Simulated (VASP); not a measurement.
# LuSe (Fm-3m) in VASP: a series of runs, part 2 of 2

VASP 6.6.1. Earlier steps stand in the parts before.

**3. Electric field gradients, PBEsol (20.80 Å³/atom)**

This run uses another cell than the first one, of 20.80 Å³/atom.

File INCAR:

```
SYSTEM = LuSe
ALGO = Normal ; EDIFF = 1E-8
ENCUT = 520 ; GGA = PS
ISIF = 2 ; ISMEAR = -1
LASPH = .TRUE. ; LCHARG = .FALSE.
LEFG = .TRUE. ; LREAL = .FALSE.
LWAVE = .FALSE. ; NBANDS = 22
NELM = 60 ; PREC = Accurate
SIGMA = 0.02
```

File KPOINTS:

```
k-points
0
G
  9 9 9
  0 0 0
```

File POSCAR:

```
LuSe
1.0
    0.0000000000      2.7503197053      2.7503197053
    2.7503197053      0.0000000000      2.7503197053
    2.7503197053      2.7503197053      0.0000000000
Lu Se
1 1
Direct
    0.0000000000      0.0000000000      0.0000000000
    0.5000000000      0.5000000000      0.5000000000
```

Potentials or basis: VASP PAW PBE potentials, release 64 (Lu, Se).

Started as:

```bash
> cat potpaw_PBE.64/Lu/POTCAR potpaw_PBE.64/Se/POTCAR > POTCAR
> mpirun -np 1 vasp_std > vasp.out
```

OUTCAR:

```text
SYSTEM = LuSe
   EDIFF = 1E-8
   ENCUT = 520
   GGA = PS
   ISIF = 2
   ISMEAR = -1
   LASPH = .TRUE.
   LREAL = .FALSE.
   NELM = 60
   PREC = Accurate

 ion  position               nearest neighbor table
   1  0.000  0.000  0.000-   2 2.75   2 2.75   2 2.75   2 2.75   2 2.75   2 2.75
   2  0.500  0.500  0.500-   1 2.75   1 2.75   1 2.75   1 2.75   1 2.75   1 2.75

  LATTYP: Found a face centered cubic cell.
 ALAT       =     5.5006394106

  Lattice vectors:

 A1 = (   0.0000000000,   2.7503197053,   2.7503197053)
 A2 = (   2.7503197053,   0.0000000000,   2.7503197053)
 A3 = (   2.7503197053,   2.7503197053,   0.0000000000)

Analysis of symmetry for initial positions (statically):
=====================================================================
 Subroutine PRICEL returns:
 Original cell was already a primitive cell.

 Routine SETGRP: Setting up the symmetry group for a
 face centered cubic supercell.

 Subroutine GETGRP returns: Found 48 space group operations
 (whereof 48 operations were pure point group operations)
 out of a pool of 48 trial point group operations.

The static configuration has the point symmetry O_h .

Analysis of symmetry for dynamics (positions and initial velocities):
=====================================================================
 Subroutine PRICEL returns:
 Original cell was already a primitive cell.

 Routine SETGRP: Setting up the symmetry group for a
 face centered cubic supercell.

 Subroutine GETGRP returns: Found 48 space group operations
 (whereof 48 operations were pure point group operations)
 out of a pool of 48 trial point group operations.

[... 155 lines left out ...]
 k-point     1 :       0.0000    0.0000    0.0000
  band No.  band energies     occupation
      1     -51.1966      2.00000
      2     -21.8735      2.00000
      3     -21.8735      2.00000
      4     -21.8735      2.00000
      5     -10.0153      2.00000
      6      -0.1338      2.00000
[... 589 lines left out ...]
     21      10.4750      0.00000
     22      14.6356      0.00000

 [... further k-points ...]

------------------------ aborting loop because EDIFF is reached ----------------------------------------

  FORCE on cell =-STRESS in cart. coord.  units (eV):
  Direction    XX          YY          ZZ          XY          YZ          ZX
  --------------------------------------------------------------------------------------
  -------------------------------------------------------------------------------------
  Total        0.8302372      0.8302372      0.8302372      0.0000000      0.0000000      0.0000000
  in kB       31.9693074     31.9693074     31.9693074      0.0000000      0.0000000      0.0000000
  external PRESSURE =      31.9693074 kB  Pullay stress =       0.0000000 kB

 VOLUME and BASIS-vectors are now :
 -----------------------------------------------------------------------------
  energy-cutoff  :      520.00
  volume of cell :       41.61
      direct lattice vectors                 reciprocal lattice vectors
     0.000000000  2.750319705  2.750319705    -0.181797047  0.181797047  0.181797047
     2.750319705  0.000000000  2.750319705     0.181797047 -0.181797047  0.181797047
     2.750319705  2.750319705  0.000000000     0.181797047  0.181797047 -0.181797047

 POSITION                                       TOTAL-FORCE (eV/Angst)
 -----------------------------------------------------------------------------------
      0.00000      0.00000      0.00000         0.000000      0.000000     -0.000000
      2.75032      2.75032      2.75032        -0.000000     -0.000000      0.000000
 -----------------------------------------------------------------------------------
    total drift:                               -0.000000      0.000000      0.000000

  FREE ENERGIE OF THE ION-ELECTRON SYSTEM (eV)
  ---------------------------------------------------
  free  energy   TOTEN  =       -12.0242512163 eV

  energy  without entropy=      -12.0218777369  energy(sigma->0) =      -12.02306448

 Electric field gradients (V/A^2)
---------------------------------------------------------------------
 ion       V_xx      V_yy      V_zz      V_xy      V_xz      V_yz
---------------------------------------------------------------------
   1      -0.000    -0.000     0.000    -0.002    -0.002    -0.002
   2       0.000     0.000     0.000    -0.000    -0.000    -0.000
---------------------------------------------------------------------

 Electric field gradients after diagonalization (V/A^2)
 (convention: |V_zz| > |V_xx| > |V_yy|)
----------------------------------------------------------------------
 ion       V_xx      V_yy      V_zz     asymmetry (V_yy - V_xx)/ V_zz
----------------------------------------------------------------------
   1       0.002     0.002    -0.003       0.000
   2       0.000     0.000    -0.001       0.000
----------------------------------------------------------------------

           NMR quadrupolar parameters

 Cq : quadrupolar parameter    Cq=e*Q*V_zz/h
 eta: asymmetry parameters     (V_yy - V_xx)/ V_zz
 Q  : nuclear electric quadrupole moment in mb (millibarn)
----------------------------------------------------------------------
 ion       Cq(MHz)       eta       Q (mb)
----------------------------------------------------------------------
   1      -0.000       0.000       1.000
   2      -0.000       0.000       1.000
----------------------------------------------------------------------
```

OSZICAR:

```text
N       E                     dE             d eps       ncg     rms          rms(c)
DAV:   1     0.147451609646E+03    0.14745E+03   -0.12429E+04  2062   0.444E+03
DAV:   2     0.576485423428E+00   -0.14688E+03   -0.13964E+03  1752   0.488E+02
DAV:   3    -0.116967242067E+02   -0.12273E+02   -0.12093E+02  1780   0.906E+01
DAV:   4    -0.122078126871E+02   -0.51109E+00   -0.50908E+00  2118   0.166E+01
DAV:   5    -0.122212060346E+02   -0.13393E-01   -0.13384E-01  1964   0.257E+00    0.646E+00
DAV:   6    -0.120552809994E+02    0.16593E+00   -0.36828E-01  2508   0.272E+01    0.359E+00
DAV:   7    -0.120272838007E+02    0.27997E-01   -0.14960E-01  2410   0.388E+00    0.952E-01
DAV:   8    -0.120242372504E+02    0.30466E-02   -0.14321E-02  2538   0.244E+00    0.126E-01
DAV:   9    -0.120242094489E+02    0.27801E-04   -0.12606E-03  2462   0.595E-01    0.730E-02
DAV:  10    -0.120242527203E+02   -0.43271E-04   -0.15681E-04  2370   0.184E-01    0.189E-02
DAV:  11    -0.120242512759E+02    0.14444E-05   -0.18483E-05  2526   0.924E-02    0.464E-03
DAV:  12    -0.120242513184E+02   -0.42517E-07   -0.22549E-06  2366   0.165E-02    0.129E-03
DAV:  13    -0.120242512512E+02    0.67235E-07   -0.21697E-07  2466   0.584E-03    0.500E-04
DAV:  14    -0.120242512116E+02    0.39585E-07   -0.35995E-08  2092   0.444E-03    0.427E-04
DAV:  15    -0.120242512232E+02   -0.11618E-07   -0.49561E-09  1226   0.127E-03    0.884E-05
DAV:  16    -0.120242512163E+02    0.68494E-08   -0.13462E-09  1016   0.376E-04
   1 F= -.12024251E+02 E0= -.12023064E+02  d E =-.237348E-02
```

Run time: 58 s. Hardware: 1 thread of Intel Xeon Platinum 8259CL at 2.50GHz (Skylake/Cascade Lake), shared host; peak memory 0.2 GiB.

What came out:

```
Free energy                             : -12.0243 eV
Pressure                                : 3.2 GPa
Band gap on the k mesh                  : zero (an odd number of electrons rules out a gap without spin polarisation)
Largest electric field gradient by atom : under 0.05 V/Å² on every atom
```

Levels at points of the mesh, in eV from the Fermi level:
```
           k point  band 13  band 14  band 15  band 16  band 17  band 18  band 19  band 20
(0.00, 0.00, 0.00)    -2.87    -2.87    -2.87    -0.30    -0.30    -0.30     0.56     0.67
```

Caveat: the cell stands under pressure; the PAW data sets were made with another functional, which shifts forces and pressure a little; spin-orbit coupling is left out, which moves the levels of the heavy elements; an odd number of electrons without spin polarisation forces a metal; a magnetic or distorted state may lie lower.
